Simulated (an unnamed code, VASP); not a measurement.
# C (Diamond): VASP beside the unnamed code, part 2 of 3

One calculation is typed for both programs; each brings its own data sets. How far apart do they land? The cell is taken from a series of runs on this material, whose earlier steps may have relaxed, scaled, displaced or heated it; both programs get it as it stands.

VASP 6.6.1 and the unnamed code.

So far: The starting structure; the unnamed code: dielectric response, PBEsol, pair 1.

## 3. VASP: dielectric response, PBEsol, pair 1

Level of this step: PBEsol; plane waves and PAW (C) (VASP).

The same cell, functional and mesh now go to VASP, with its own data sets.

Lines of VASP's logs that name or quote its potential files are left out.

INCAR

```
SYSTEM = C
PREC = Accurate
ENCUT = 520
EDIFF = 1E-08
NELM = 120
ISMEAR = 0
SIGMA = 0.01
LREAL = .FALSE.
ALGO = Normal
GGA = PS
NBANDS = 10
LORBIT = 11
LWAVE = .FALSE.
LCHARG = .FALSE.
ISIF = 2
LEPSILON = .TRUE.
LASPH = .TRUE.
GGA_COMPAT = .FALSE.
EFERMI = MIDGAP
KPAR = 2
```

POSCAR

```
C
1.0
    0.0000000000      1.7768930963      1.7768930963
    1.7768930963      0.0000000000      1.7768930963
    1.7768930963      1.7768930963      0.0000000000
C
2
Direct
    0.0000000000      0.0000000000      0.0000000000
    0.2500000000      0.2500000000      0.2500000000
```

KPOINTS

```
Automatic mesh
0
Gamma
11 11 11
0 0 0
```

Potentials, in the order of the species: C (PBE family, release 64).

The run is started by

```sh
mpirun -np 2 vasp_std
```

Numbers of over 12 decimals in the logs are rounded to 6 here.

What it wrote:

```text
[banner, memory and clock lines left out]
running    2 mpi-ranks, on    1 nodes
 distrk:  each k-point on    1 cores,    2 groups
 distr:  one band on    1 cores,    1 groups

 POSCAR found type information on POSCAR C
 POSCAR found :  1 types and       2 ions
|                                                                             |
|               ----> ADVICE to this user running VASP <----                  |
|                                                                             |
|     You enforced a specific xc type in the INCAR file but a different       |
|     [... a line on the potential file left out ...]
|     I HOPE YOU KNOW WHAT YOU ARE DOING!                                     |
|                                                                             |

 LDA part: xc-table for (Slater+PW92), standard interpolation
 POSCAR, INCAR and KPOINTS ok, starting setup
 FFT: planning ... GRIDC
 FFT: planning ... GRID_SOFT
 FFT: planning ... GRID
 WAVECAR not read
 entering main loop
       N       E                     dE             d eps       ncg     rms          rms(c)
DAV:   1    -0.862153459309E+00   -0.86215E+00   -0.49912E+03  1160   0.796E+02
DAV:   2    -0.196049723211E+02   -0.18743E+02   -0.17974E+02  1542   0.124E+02
DAV:   3    -0.199336859788E+02   -0.32871E+00   -0.32804E+00  1342   0.135E+01
DAV:   4    -0.199342637671E+02   -0.57779E-03   -0.57774E-03  1236   0.665E-01
DAV:   5    -0.199342645059E+02   -0.73882E-06   -0.73883E-06  1278   0.231E-02    0.567E+00
DAV:   6    -0.194260922236E+02    0.50817E+00   -0.27962E-01  1168   0.390E+00    0.335E+00
DAV:   7    -0.192491425203E+02    0.17695E+00   -0.33139E-01  1228   0.429E+00    0.706E-01
DAV:   8    -0.192496504716E+02   -0.50795E-03   -0.68010E-03  1160   0.703E-01    0.287E-02
DAV:   9    -0.192496659569E+02   -0.15485E-04   -0.15583E-05  1372   0.378E-02    0.206E-02
DAV:  10    -0.192496736560E+02   -0.76991E-05   -0.33505E-06  1176   0.176E-02    0.420E-03
DAV:  11    -0.192496735161E+02    0.13989E-06   -0.68741E-08  1424   0.247E-03    0.464E-04
DAV:  12    -0.192496735011E+02    0.15030E-07   -0.25306E-09   760   0.550E-04    0.884E-05
DAV:  13    -0.192496735022E+02   -0.11457E-08   -0.21600E-10   612   0.130E-04
   1 F= -.19249674E+02 E0= -.19249674E+02  d E =0.000000E+00
 Linear response reoptimize wavefunctions to high precision
DAV:   1    -0.192496735034E+02   -0.11277E-08   -0.12466E-11   648   0.348E-05
DAV:   2    -0.192496735034E+02   -0.58549E-11   -0.77518E-13   580   0.668E-06
 Linear response G [H, r] |phi>, progress :
  Direction:   1
       N       E                     dE             d eps       ncg     rms
RMM:   1    -0.323110868547E+02   -0.32311E+02    0.36746E+00  2616   0.440E+01
RMM:   2    -0.325456061119E+02   -0.23452E+00   -0.10452E+00  1781   0.869E+00
RMM:   3    -0.325548410693E+02   -0.92350E-02   -0.32477E-03  1867   0.485E-01
RMM:   4    -0.325549024839E+02   -0.61415E-04   -0.26264E-05  1964   0.376E-02
RMM:   5    -0.325549028134E+02   -0.32956E-06   -0.26140E-07  1943   0.343E-03
RMM:   6    -0.325549028186E+02   -0.51793E-08    0.59090E-09  1759   0.346E-04
 Linear response G [H, r] |phi>, progress :
  Direction:   2
       N       E                     dE             d eps       ncg     rms
RMM:   1    -0.359438511211E+02   -0.35944E+02   -0.54024E+01  2614   0.420E+01
RMM:   2    -0.330937456673E+02    0.28501E+01   -0.69672E-01  1784   0.732E+00
RMM:   3    -0.330971102330E+02   -0.33646E-02   -0.27036E-03  1866   0.402E-01
RMM:   4    -0.330971173598E+02   -0.71268E-05   -0.20935E-05  1995   0.326E-02
RMM:   5    -0.330971173720E+02   -0.12180E-07   -0.19375E-07  1952   0.277E-03
RMM:   6    -0.330971173727E+02   -0.71713E-09    0.14625E-08  1764   0.282E-04
 Linear response G [H, r] |phi>, progress :
  Direction:   3
       N       E                     dE             d eps       ncg     rms
RMM:   1    -0.288579561080E+02   -0.28858E+02   -0.10685E+01  2469   0.410E+01
RMM:   2    -0.224146677054E+02    0.64433E+01   -0.94968E-01  1754   0.778E+00
RMM:   3    -0.224182507906E+02   -0.35831E-02   -0.78974E-03  1879   0.463E-01
RMM:   4    -0.224180887257E+02    0.16206E-03   -0.83804E-04  1920   0.393E-02
RMM:   5    -0.224180201465E+02    0.68579E-04   -0.92507E-05  1878   0.395E-03
RMM:   6    -0.224180122086E+02    0.79379E-05   -0.12715E-05  1666   0.435E-04
RMM:   7    -0.224180111577E+02    0.10509E-05   -0.35553E-06  1304   0.690E-05
RMM:   8    -0.224180105766E+02    0.58105E-06   -0.64050E-07  1225   0.315E-05
RMM:   9    -0.224180105823E+02   -0.56379E-08    0.80540E-09  1055   0.286E-05
 Linear response to external field (no local field effect), progress :
  Direction:   1
       N       E                     dE             d eps       ncg     rms          rms(c)
RMM:   1    -0.183760364036E+00   -0.18376E+00   -0.68134E-01  2446   0.227E+00
RMM:   2    -0.187853167576E+00   -0.40928E-02   -0.10087E-03  1787   0.259E-01
RMM:   3    -0.187857134597E+00   -0.39670E-05   -0.29960E-06  1807   0.105E-02
RMM:   4    -0.187857153205E+00   -0.18608E-07   -0.12107E-08  1758   0.686E-04
RMM:   5    -0.187857153267E+00   -0.61677E-10   -0.94704E-11  1284   0.450E-05
 change of polarisation eV/A/(eV/A) component  1 :     0.376     0.169     0.048
 dielectric tensor                  component  1 :     7.059     2.733     0.777
 Linear response to external field (no local field effect), progress :
  Direction:   2
       N       E                     dE             d eps       ncg     rms          rms(c)
RMM:   1    -0.181180453291E+00   -0.18118E+00   -0.65722E-01  2437   0.229E+00
RMM:   2    -0.185227663673E+00   -0.40472E-02   -0.98746E-04  1791   0.261E-01
RMM:   3    -0.185231547630E+00   -0.38840E-05   -0.31303E-06  1823   0.105E-02
RMM:   4    -0.185231568053E+00   -0.20423E-07   -0.12849E-08  1787   0.727E-04
RMM:   5    -0.185231568115E+00   -0.62386E-10   -0.10490E-10  1305   0.454E-05
 change of polarisation eV/A/(eV/A) component  2 :     0.169     0.370    -0.062
 dielectric tensor                  component  2 :     2.733     6.974    -1.001
 Linear response to external field (no local field effect), progress :
  Direction:   3
       N       E                     dE             d eps       ncg     rms          rms(c)
RMM:   1    -0.917530511971E-01   -0.91753E-01   -0.33190E-01  2407   0.169E+00
RMM:   2    -0.939435673043E-01   -0.21905E-02   -0.48993E-04  1766   0.182E-01
RMM:   3    -0.939454359640E-01   -0.18687E-05   -0.14053E-06  1791   0.772E-03
RMM:   4    -0.939454436090E-01   -0.76450E-08   -0.48361E-09  1732   0.520E-04
 change of polarisation eV/A/(eV/A) component  3 :     0.048    -0.062     0.188
 dielectric tensor                  component  3 :     0.777    -1.001     4.030
 Linear response to external field, progress :
  Direction:   1
       N       E                     dE             d eps       ncg     rms          rms(c)
RMM:   1    -0.152253211855E+00   -0.15225E+00   -0.55704E-01  5489   0.208E+00
RMM:   2    -0.155674824208E+00   -0.34216E-02   -0.82620E-04  3987   0.234E-01    0.702E-01
RMM:   3    -0.154203453130E+00    0.14714E-02   -0.75689E-04  4006   0.214E-01    0.413E-01
RMM:   4    -0.160738985110E+00   -0.65355E-02   -0.11049E-03  3991   0.265E-01    0.368E-02
RMM:   5    -0.161349395958E+00   -0.61041E-03   -0.14403E-05  4061   0.299E-02    0.285E-03
RMM:   6    -0.161363528089E+00   -0.14132E-04   -0.57365E-08  4200   0.221E-03    0.156E-03
RMM:   7    -0.161369648333E+00   -0.61202E-05   -0.28303E-08  4134   0.171E-03    0.948E-05
RMM:   8    -0.161370231765E+00   -0.58343E-06   -0.97488E-11  3670   0.804E-05    0.254E-05
RMM:   9    -0.161370247505E+00   -0.15740E-07   -0.61898E-13  2102   0.315E-05    0.216E-06
 change of polarisation eV/A/(eV/A) component  1 :     0.302     0.102     0.031
 dielectric tensor                  component  1 :     5.874     1.644     0.500
 Linear response to external field, progress :
  Direction:   2
       N       E                     dE             d eps       ncg     rms          rms(c)
RMM:   1    -0.152216450235E+00   -0.15222E+00   -0.55667E-01  5499   0.208E+00
RMM:   2    -0.155674756318E+00   -0.34583E-02   -0.83099E-04  3987   0.234E-01    0.702E-01
RMM:   3    -0.154204101848E+00    0.14707E-02   -0.75888E-04  4008   0.214E-01    0.413E-01
RMM:   4    -0.160738902286E+00   -0.65348E-02   -0.11070E-03  3987   0.266E-01    0.368E-02
RMM:   5    -0.161349314418E+00   -0.61041E-03   -0.14392E-05  4061   0.299E-02    0.285E-03
RMM:   6    -0.161363537047E+00   -0.14223E-04   -0.57825E-08  4196   0.221E-03    0.156E-03
RMM:   7    -0.161369647782E+00   -0.61107E-05   -0.28305E-08  4128   0.171E-03    0.951E-05
RMM:   8    -0.161370230250E+00   -0.58247E-06   -0.95157E-11  3678   0.811E-05    0.254E-05
RMM:   9    -0.161370246676E+00   -0.16426E-07   -0.17898E-13  2096   0.315E-05    0.219E-06
 change of polarisation eV/A/(eV/A) component  2 :     0.084     0.302    -0.006
 dielectric tensor                  component  2 :     1.350     5.874    -0.101
 Linear response to external field, progress :
  Direction:   3
       N       E                     dE             d eps       ncg     rms          rms(c)
RMM:   1    -0.152224206563E+00   -0.15222E+00   -0.55675E-01  5499   0.208E+00
RMM:   2    -0.155674815660E+00   -0.34506E-02   -0.82888E-04  3987   0.234E-01    0.702E-01
RMM:   3    -0.154204186160E+00    0.14706E-02   -0.75434E-04  4004   0.214E-01    0.413E-01
RMM:   4    -0.160739219188E+00   -0.65350E-02   -0.11019E-03  3990   0.265E-01    0.368E-02
RMM:   5    -0.161349269905E+00   -0.61005E-03   -0.14364E-05  4061   0.299E-02    0.284E-03
RMM:   6    -0.161363539866E+00   -0.14270E-04   -0.56596E-08  4198   0.220E-03    0.157E-03
RMM:   7    -0.161369645091E+00   -0.61052E-05   -0.28260E-08  4127   0.171E-03    0.945E-05
RMM:   8    -0.161370237019E+00   -0.59193E-06   -0.88076E-11  3654   0.794E-05    0.253E-05
RMM:   9    -0.161370248933E+00   -0.11914E-07   -0.18351E-13  2138   0.315E-05    0.212E-06
 change of polarisation eV/A/(eV/A) component  3 :     0.013     0.065     0.302
 dielectric tensor                  component  3 :     0.202     1.048     5.874
 Born effective charges drift removed
```

Parts of OUTCAR (step 3):

```text
ion  position               nearest neighbor table
   1  0.000  0.000  0.000-   2 1.54   2 1.54   2 1.54   2 1.54
   2  0.250  0.250  0.250-   1 1.54   1 1.54   1 1.54   1 1.54

  LATTYP: Found a face centered cubic cell.
 ALAT       =     3.5537861926

 Subroutine GETGRP returns: Found 48 space group operations
 (whereof 24 operations were pure point group operations)

The static configuration has the point symmetry T_d .
 The point group associated with its full space group is O_h .

 Found     56 irreducible k-points:

   k-points           NKPTS =     56   k-points in BZ     NKDIM =     56   number of bands    NBANDS=     10

   dimension x,y,z NGX =    20 NGY =   20 NGZ =   20
   dimension x,y,z NGXF=    40 NGYF=   40 NGZF=   40

   ENCUT  =  520.0 eV  38.22 Ry    6.18 a.u.   4.67  4.67  4.67*2*pi/ulx,y,z

   NELECT =       8.0000    total number of electrons

 k-points in reciprocal lattice and weights: Automatic mesh
   0.00000000  0.00000000  0.00000000       0.001
   0.09090909  0.00000000  0.00000000       0.006
   0.18181818  0.00000000  0.00000000       0.006
   0.27272727  0.00000000  0.00000000       0.006
   0.36363636  0.00000000  0.00000000       0.006
   0.45454545  0.00000000  0.00000000       0.006
   0.09090909  0.09090909  0.00000000       0.005
   0.18181818  0.09090909  0.00000000       0.018
   0.27272727  0.09090909  0.00000000       0.018
[...]
-0.36363636  0.45454545  0.18181818       0.018
  -0.27272727  0.45454545  0.18181818       0.018

 average (electrostatic) potential at core
       1 -45.3239       2 -45.3239

  Total        0.0779287      0.0779287      0.0779287     -0.0000000      0.0000000     -0.0000000
  in kB       11.1274096     11.1274096     11.1274096     -0.0000000      0.0000000     -0.0000000
  external PRESSURE =      11.1274096 kB  Pullay stress =       0.0000000 kB

  energy-cutoff  :      520.00
  volume of cell :       11.22
      direct lattice vectors                 reciprocal lattice vectors
     0.000000000  1.776893096  1.776893096    -0.281390029  0.281390029  0.281390029
     1.776893096  0.000000000  1.776893096     0.281390029 -0.281390029  0.281390029
     1.776893096  1.776893096  0.000000000     0.281390029  0.281390029 -0.281390029

 POSITION                                       TOTAL-FORCE (eV/Angst)
 -----------------------------------------------------------------------------------
      0.00000      0.00000      0.00000         0.000000      0.000000      0.000000
      0.88845      0.88845      0.88845        -0.000000     -0.000000     -0.000000
 -----------------------------------------------------------------------------------
    total drift:                                0.000000      0.000000      0.000000

 MACROSCOPIC STATIC DIELECTRIC TENSOR (including local field effects in DFT)
 ------------------------------------------------------
           5.874469    -0.000000     0.000000
           0.000000     5.874469     0.000000
          -0.000000    -0.000000     5.874469
 ------------------------------------------------------

 PIEZOELECTRIC TENSOR (including local field effects)  for field in x, y, z        (C/m^2)
          XX          YY          ZZ          XY          YZ          ZX
  --------------------------------------------------------------------------------
  x    -0.00000     0.00000     0.00000     0.00000    -0.00000    -0.00000
  y    -0.00000    -0.00000    -0.00000    -0.00000     0.00000     0.00000
  z     0.00000    -0.00000     0.00000    -0.00000    -0.00000     0.00000

 BORN EFFECTIVE CHARGES (including local field effects) (in |e|, cummulative output)
 ---------------------------------------------------------------------------------
 ion    1
    1     0.00000     0.00000     0.00000
    2     0.00000    -0.00000     0.00000
    3     0.00000     0.00000     0.00000
 ion    2
    1    -0.00000     0.00000     0.00000
    2    -0.00000     0.00000    -0.00000
    3     0.00000     0.00000    -0.00000
```

## 4. Comparison

Known differences besides the potentials themselves: fixed occupations in the unnamed code, narrow Gaussian smearing in VASP; VASP's response is taken on the typed mesh, the unnamed code refines its own for the field response alone; the cutoff is 420 eV in the unnamed code and 520 eV in VASP; the unnamed code makes its cores anew for this functional, VASP keeps those of its PBE data sets. Total energies have different zeros and are not compared.

The two programs side by side:

| quantity | unnamed code | VASP | difference |
| --- | --- | --- | --- |
| ε∞ xx | 5.87 | 5.87 | -0.11 % |
| ε∞ yy | 5.87 | 5.87 | -0.11 % |
| ε∞ zz | 5.87 | 5.87 | -0.11 % |

(Part 2 of 3 ends here.)

[Lines on the potential files, build, host, timing and source positions are cut from VASP's logs without a mark.]

[Logs are printed without paths, hosts, clocks, repeated set-up lines and the standing remarks that a program may print on its own settings, such as how far it seeks lower states.]

[Hosts, paths, dates, database ids (printed as entryN), source tags and the programs' standing remarks are cut or masked in the printed files.]

[VASP runs that did not converge can be left out without a line of their own.]
